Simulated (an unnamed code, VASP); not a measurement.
**AlN in two plane-wave programs**

One calculation is typed for both programs; each brings its own data sets. How far apart do they land? The cell is taken from a series of runs on this material, whose earlier steps may have relaxed, scaled, displaced or heated it; both programs get it as it stands.

Program: the unnamed code. Level of theory: plane waves, with VASP 6.6.1 beside it; LDA. Results are calculated unless marked as measured.

### Step 1. The starting structure

It takes space group Fm-3m (No. 225, cubic). The conventional cell has a = 4.004 Å, b = 4.004 Å, c = 4.004 Å, α = 90.00°, β = 90.00°, γ = 90.00°. Al has 6 N at 2.00 Å nearest. Nearest to N lie 6 Al at 2.00 Å. Farther neighbours and most contacts between anions are not listed.

Structure file:

```cif
data_structure
_symmetry_space_group_name_H-M 'P 1'
_symmetry_Int_Tables_number 1
_cell_length_a 2.8310
_cell_length_b 2.8310
_cell_length_c 2.8310
_cell_angle_alpha 60.000
_cell_angle_beta 60.000
_cell_angle_gamma 60.000
_cell_volume 16.04
loop_
_atom_site_label
_atom_site_type_symbol
_atom_site_fract_x
_atom_site_fract_y
_atom_site_fract_z
_atom_site_occupancy
Al1 Al 0.50000 0.50000 0.50000 1
N2 N 0.00000 0.00000 0.00000 1
```

### Step 2. The unnamed code: zone-centre phonons, LDA

Unnamed-code runs on norm-conserving files, of PseudoDojo where its log says so.

Second derivatives magnify differences that forces hide, and they need a tight electronic threshold.

Contents of input.yaml:

```yaml
crystal:
  lattice:
    - [-2.0018545798, 0.0, 2.0018545798]
    - [0.0, 2.0018545798, 2.0018545798]
    - [-2.0018545798, 2.0018545798, 0.0]
  atoms:
    - { symbol: Al, position: [0.5, 0.5, 0.5] }
    - { symbol: "N", position: [0.0, 0.0, 0.0] }
kpoints:
  mp_grid: { grid: [8, 8, 8] }
hamiltonian:
  xc: lda
  pseudopotentials: { kind: nc, accuracy: standard }
scf:
  occupations: { method: fixed }
output:
  eigenvalues: true
phonons:
  method: dfpt
  dielectric: true
  rigid_motions: translations
  qmesh: [4, 4, 4]
  temperatures: { t_max: 1000, t_step: 50 }
  qpath:
    path:
      - [[0.0, 0.0, 0.0], [0.0, 0.5, 0.5], [0.0, 0.625, 0.375]]
      - [[-0.375, 0.375, 0.0], [0.0, 0.0, 0.0], [0.0, 0.5, 0.0], [-0.25, 0.5, 0.25], [0.0, 0.5, 0.5]]
    npoints: 10
```

Command:

```console
> dft run input.yaml --threads 2 --pin off --max-ram 4096MiB --backend cpu --events-out ev --progress --plain --runs-dir out
```

Output:

```text
Engine: dft, aarch64-unknown-linux-gnu
Pseudopotentials: kind: nc
Pseudopotential: Al, nc, valence charge 3, recommended cutoff 598.650497 eV (normal), Al.nc.paw (PseudoDojo's, or run here from an input of PseudoDojo's; its table is named by hamiltonian.pseudopotentials.accuracy)
Pseudopotential: N, nc, valence charge 5, recommended cutoff 1142.878222 eV (normal), N.nc.paw (PseudoDojo's, or run here from an input of PseudoDojo's; its table is named by hamiltonian.pseudopotentials.accuracy)
Functional definition: SPW92
  exchange = slater_x
  correlation = pw_c
Crystal: 2 atoms, lattice volume = 16.045 Å³
Basis set: ecut = 1142.878222 eV, 1411 PW (Γ), exchange–correlation on 64×64×64 points (8 copies of the dense FFT grid, shifted against one another)
Bands: 8, of which v1, the nominal top of the filled ones, is band 4 counted from 1 (3 counted from 0)
Symmetry: 48 space group operations
k-points: 59 of 512 (irreducible under 8 space group operations, time reversal used)
Non-local potential: Al, projectors of the file, l = 0: 2, l = 1: 2, l = 2: 2
Non-local potential: N, projectors of the file, l = 0: 2, l = 1: 2
Initial density: superposition of atomic densities (chi_scale 0.1, normalization cell, long waves kept (reshape's long-wave potential 0.00 eV rms))
Initial wavefunctions: pseudopotential atomic-orbital guess
Functional: x = slater, c = lda
SCF iter   1: F=—  HF=-350.450901 eV  |F-HF|=—  |Δ(HF+E_count)|=         —  Δρ=1.44e-1  dr2=3.55e0  ethr=3.10e-3  ⟨swp⟩=5.4  Hψ=3275  notcnv=0  defer=99
preconditioner: auto → none  [insulator: Δε(μ)=6.841 eV  Ē_g=17.963 eV  n_scr=0 (ndim 8)  ℏωp=26.2 eV  f_vac=0.000  ε∞_Penn≈3.1]
SCF iter   2: F=—  HF=-349.397712 eV  |F-HF|=—  |Δ(HF+E_count)|=    1.05e0  Δρ=6.16e-2  dr2=3.14e-1  ethr=3.10e-3  ⟨swp⟩=3.0  Hψ=1505  notcnv=0  defer=110
SCF iter   3: F=—  HF=-349.307507 eV  |F-HF|=—  |Δ(HF+E_count)|=   9.02e-2  Δρ=1.91e-2  dr2=2.67e-2  ethr=3.10e-3  ⟨swp⟩=2.4  Hψ=862  notcnv=0  defer=100
SCF iter   4: F=—  HF=-349.300548 eV  |F-HF|=—  |Δ(HF+E_count)|=   6.96e-3  Δρ=6.72e-4  dr2=1.88e-5  ethr=3.34e-4  ⟨swp⟩=2.0  Hψ=594  notcnv=0  defer=112
SCF iter   5: F=—  HF=-349.300566 eV  |F-HF|=—  |Δ(HF+E_count)|=   1.82e-5  Δρ=1.34e-4  dr2=1.17e-6  ethr=2.35e-7  ⟨swp⟩=2.0  Hψ=714  notcnv=0  defer=112
SCF iter   6: F=—  HF=-349.300565 eV  |F-HF|=—  |Δ(HF+E_count)|=   1.41e-6  Δρ=6.52e-6  dr2=6.68e-9  ethr=1.46e-8  ⟨swp⟩=2.3  Hψ=680  notcnv=0  defer=23
SCF iter   7: F=-349.300565 eV  HF=-349.300565 eV  |F-HF|=1.96e-11  |Δ(HF+E_count)|=   1.69e-9  Δρ=4.66e-7  dr2=2.83e-11  ethr=1.25e-12  ⟨swp⟩=7.7  Hψ=3580  notcnv=0
SCF 1 converged in 7 iterations: F = -349.300565 eV  dr2 = 2.83e-11
DFPT response loops at Γ: preconditioner auto → none (the input reference at scf.mixing.eps_inf says where Resta's filter doesn't serve); β = 0.50; Broyden in place of MSR1
── the response to a field inside a basis, on 8×8×8 k-points: an SCF that follows is theirs, and a resumed run solves both again ──
Bands: 5, of which v1, the nominal top of the filled ones, is band 4 counted from 1 (3 counted from 0)
k-points: 60 of 512 (irreducible under 12 space group operations)
Initial density: handed on by an earlier stage of this run
Initial wavefunctions: pseudopotential atomic-orbital guess (no wavefunctions were taken with the density)
Eigensolver: Dense (60 Hₖ)
SCF iter   1: F=—  HF=-349.300127 eV  |F-HF|=—  |Δ(HF+E_count)|=         —  Δρ=8.27e-5  dr2=4.91e-7  ethr=1.00e-1
preconditioner: auto → none  [insulator: Δε(μ)=5.031 eV  Ē_g=13.855 eV  n_scr=0 (ndim 8)  ℏωp=26.2 eV  f_vac=0.001  ε∞_Penn≈4.6]
SCF iter   2: F=-349.300127 eV  HF=-349.300127 eV  |F-HF|=2.84e-8  |Δ(HF+E_count)|=   3.47e-8  Δρ=3.79e-5  dr2=6.04e-8  ethr=6.14e-9
SCF 1 converged in 2 iterations: F = -349.300127 eV  dr2 = 6.04e-8
DFPT response loops at Γ: mixed as the last ones told, above
NSCF: frozen V_eff on 29 k-points
NSCF: frozen V_eff on 576 k-points
DFPT response loops at q = (0, 0, 0.25) (fractional): mixed as the last ones told, above
NSCF: frozen V_eff on 300 k-points
DFPT response loops at q = (0, 0, -0.5) (fractional): mixed as the last ones told, above
NSCF: frozen V_eff on 328 k-points
DFPT response loops at q = (0, 0.25, 0.25) (fractional): mixed as the last ones told, above
NSCF: frozen V_eff on 1024 k-points
DFPT response loops at q = (0, 0.25, -0.5) (fractional): mixed as the last ones told, above
NSCF: frozen V_eff on 576 k-points
DFPT response loops at q = (0, 0.25, -0.25) (fractional): mixed as the last ones told, above
NSCF: frozen V_eff on 190 k-points
DFPT response loops at q = (0, -0.5, -0.5) (fractional): mixed as the last ones told, above
NSCF: frozen V_eff on 328 k-points
DFPT response loops at q = (0.25, -0.5, -0.25) (fractional): mixed as the last ones told, above
SCF converged after 7 iterations
Free energy (F): -349.300565 eV
Harris-Foulkes:  -349.300565 eV  (|F-HF|=1.96e-11)
Internal energy: -349.300565 eV  (E = F + TS)
E sigma→0 (E₀):  -349.300565 eV
Fermi energy:    11.322186 eV
--- Per-component energies (eV) ---
  E_band       = 39.148643
  E_kinetic    = 228.932948
  E_local      = -160.100679  (includes V_loc(G=0)·N_el)
  E_nonlocal   = -21.193592
  E_hartree    = 59.914300
  E_xc         = -117.737224
  E_vxc        = -128.318564  (∫ρ·V_xc dr)
  E_ewald      = -339.116319
  E_smearing   = -0.000000  (= −TS)
  E_closure    = -0.000000  (closes the sum)
  Σ components = -349.300565   (vs F -349.300565, Δ=0.00e0)
--- Band table (eV; the first three rows and the last of 59) ---
  k-point 0: bands = ["-6.3393", "11.3222", "11.3222", "11.3222", "17.5278", "23.5209", "23.5209", "23.5209"]
  k-point 1: bands = ["-6.0077", "9.8387", "11.1271", "11.1271", "18.3189", "22.3718", "23.9572", "23.9572"]
  k-point 2: bands = ["-5.0597", "6.9456", "10.7042", "10.7042", "18.4967", "22.6259", "23.7368", "23.7368"]
  k-point 58: bands = ["-1.8170", "3.7176", "8.4378", "8.4378", "16.0892", "16.5357", "25.5543", "28.7349"]
--- Phonons (Γ-DFPT): 2 representative perturbations + reference, on 59 of 512 k-points (Σ response iterations 5) ---
  k mesh reduced under 8 symmetry operations, with k and −k counted as one. Each operation leaves every solved perturbation unchanged. A smaller set is not considered because the run solves the response to a homogeneous field
  ASR residual: 9.004e-5 → 0.000e0 eV/Å²; symmetrization residual: 2.640e-7 eV/Å²
  ASR residual per site (eV/Å²): 3.09e-5 9.00e-5
  Γ frequencies (cm⁻¹): 0.00 0.00 0.00 483.42 483.42 483.42
  ε∞ (high-frequency dielectric tensor):
        4.954622    -0.000000    -0.000000
       -0.000000     4.954622    -0.000000
       -0.000000    -0.000000     4.954622
  ε⁰ (static dielectric tensor: ions relaxed, cell fixed):
       17.147323     0.000000     0.000000
        0.000000    17.147323    -0.000000
        0.000000    -0.000000    17.147323
  ε⁰ − ε∞ (ionic part):
       12.192701     0.000000     0.000000
        0.000000    12.192701    -0.000000
        0.000000    -0.000000    12.192701
  softest optical mode at Γ: 483.42 cm⁻¹; the repairs (sum rule, projections) moved no ω² at Γ by more than (1.33 cm⁻¹)²
  Born effective charges Z* (e; rows j = field, columns β = displacement):
    site 0:
         2.92686    0.00000    0.00000
         0.00000    2.92686    0.00000
        -0.00000    0.00000    2.92686
    site 1:
        -2.92686   -0.00000   -0.00000
        -0.00000   -2.92686   -0.00000
         0.00000   -0.00000   -2.92686
  Z* charge neutrality: 5.388e-5 e pre-enforcement
  solved inside a basis spanned on kpoints, on 8×8×8 k-points, its susceptibility summed on 14×14×14: ε∞ is read to err by 1.2e-2, Z* by 9.2e-3 e (field_mesh: kpoints solves on kpoints); Z* is corrected for what the basis lacks
  optical modes at Γ without the LO–TO term, one row a degenerate level:
      ω (cm⁻¹)  modes    IR ((D/Å)²/amu)
        483.42      3            64.3042
  optical modes at Γ + LO–TO along q̂ = [1.0000, 0.0000, 0.0000]:
      ω (cm⁻¹)  modes    IR ((D/Å)²/amu)
        483.42      2            42.8694
        899.33      1            21.4347
  optical modes at Γ + LO–TO along q̂ = [0.0000, 1.0000, 0.0000]:
      ω (cm⁻¹)  modes    IR ((D/Å)²/amu)
        483.42      2            42.8694
        899.33      1            21.4347
  optical modes at Γ + LO–TO along q̂ = [0.0000, 0.0000, 1.0000]:
      ω (cm⁻¹)  modes    IR ((D/Å)²/amu)
        483.42      2            42.8694
        899.33      1            21.4347
--- Phonons (arbitrary-q DFPT): 8 irreducible q on the 4×4×4 mesh ---
  q = [0.0000, 0.0000, 0.0000] (star 1, of the zone-centre solve; hermiticity 6.66e-8, symmetrization 1.35e-15): 0.00 0.00 0.00 483.42 483.42 483.42
  q = [0.0000, 0.0000, 0.2500] (star 8, 2 solved perturbations on 288 of 512 k-point pairs; hermiticity 4.73e-8, symmetrization 2.37e-12): 221.67 221.67 435.93 481.51 481.51 865.02
  q = [0.0000, 0.0000, -0.5000] (star 4, 2 solved perturbations on 150 of 512 k-point pairs; hermiticity 7.51e-11, symmetrization 3.75e-11): 313.39 313.39 464.26 464.26 688.06 768.56
  q = [0.0000, 0.2500, 0.2500] (star 6, 4 solved perturbations in 528 linear systems a pass and spin channel, the states on 164 of 512 k-point pairs; hermiticity 5.79e-8, symmetrization 1.46e-10): 275.76 275.76 391.66 539.94 539.94 796.85
  q = [0.0000, 0.2500, -0.5000] (star 24, 4 solved perturbations in 1600 linear systems a pass and spin channel, the states on 512 of 512 k-point pairs; hermiticity 2.57e-8, symmetrization 4.46e-12): 325.44 374.96 521.53 537.75 616.71 744.76
  q = [0.0000, 0.2500, -0.2500] (star 12, 4 solved perturbations in 904 linear systems a pass and spin channel, the states on 288 of 512 k-point pairs; hermiticity 6.79e-8, symmetrization 1.29e-10): 296.69 381.22 485.23 512.41 622.34 771.41
  q = [0.0000, -0.5000, -0.5000] (star 3, 4 solved perturbations in 308 linear systems a pass and spin channel, the states on 95 of 512 k-point pairs; hermiticity 5.56e-8, symmetrization 1.63e-11): 336.84 336.84 479.31 586.91 586.91 739.45
  q = [0.2500, -0.5000, -0.2500] (star 6, 4 solved perturbations in 502 linear systems a pass and spin channel, the states on 164 of 512 k-point pairs; hermiticity 6.06e-8, symmetrization 1.16e-10): 399.73 428.73 428.73 612.76 680.39 680.39
  sum rule: each row above includes the acoustic sum rule's correction from the zone centre's row sums; it moved no ω² by more than (1.32 cm⁻¹)²
  mesh force constants: q→R imaginary residual 1.77e-18; ASR residual 9.004e-5 → 0.000e0 eV/Å²; symmetrization residual 1.066e-14 eV/Å²
  interpolated dispersion: 63 rows × 6 modes
  density of states and harmonic sums: on the 28×28×28 q-mesh, interpolated from the force constants of a 4×4×4 supercell (with the dipole–dipole term)
  largest difference from the sums on the solved wave vectors: F 6.20e-3 eV, S 1.04e-5 and C_V 3.91e-6 eV/K
  zero-point energy: 0.187102 eV/cell   skipped modes (ω ≤ 0): 3   left out of the sums: 2.28e-5 of the cell's modes: C_V's classical limit lies that fraction below 3 k_B per atom; for a crystal, a wire or a layer, F and S can be off by more, and a phonons.interpolated_qmesh denser along its periods is the remedy for the sampling
```

Elapsed: 2.4 min, on 2 threads of Arm Neoverse N1, shared host; peak memory 0.81 GiB.

(Part 1 of 2 ends here.)

[Lines on the potential files, build, host, timing and source positions are cut from VASP's logs without a mark.]

[Logs are printed without paths, hosts, clocks, repeated set-up lines and the standing remarks that a program may print on its own settings, such as how far it seeks lower states.]

[Hosts, paths, dates, database ids (printed as entryN), source tags and the programs' standing remarks are cut or masked in the printed files.]

[VASP runs that did not converge can be left out without a line of their own.]
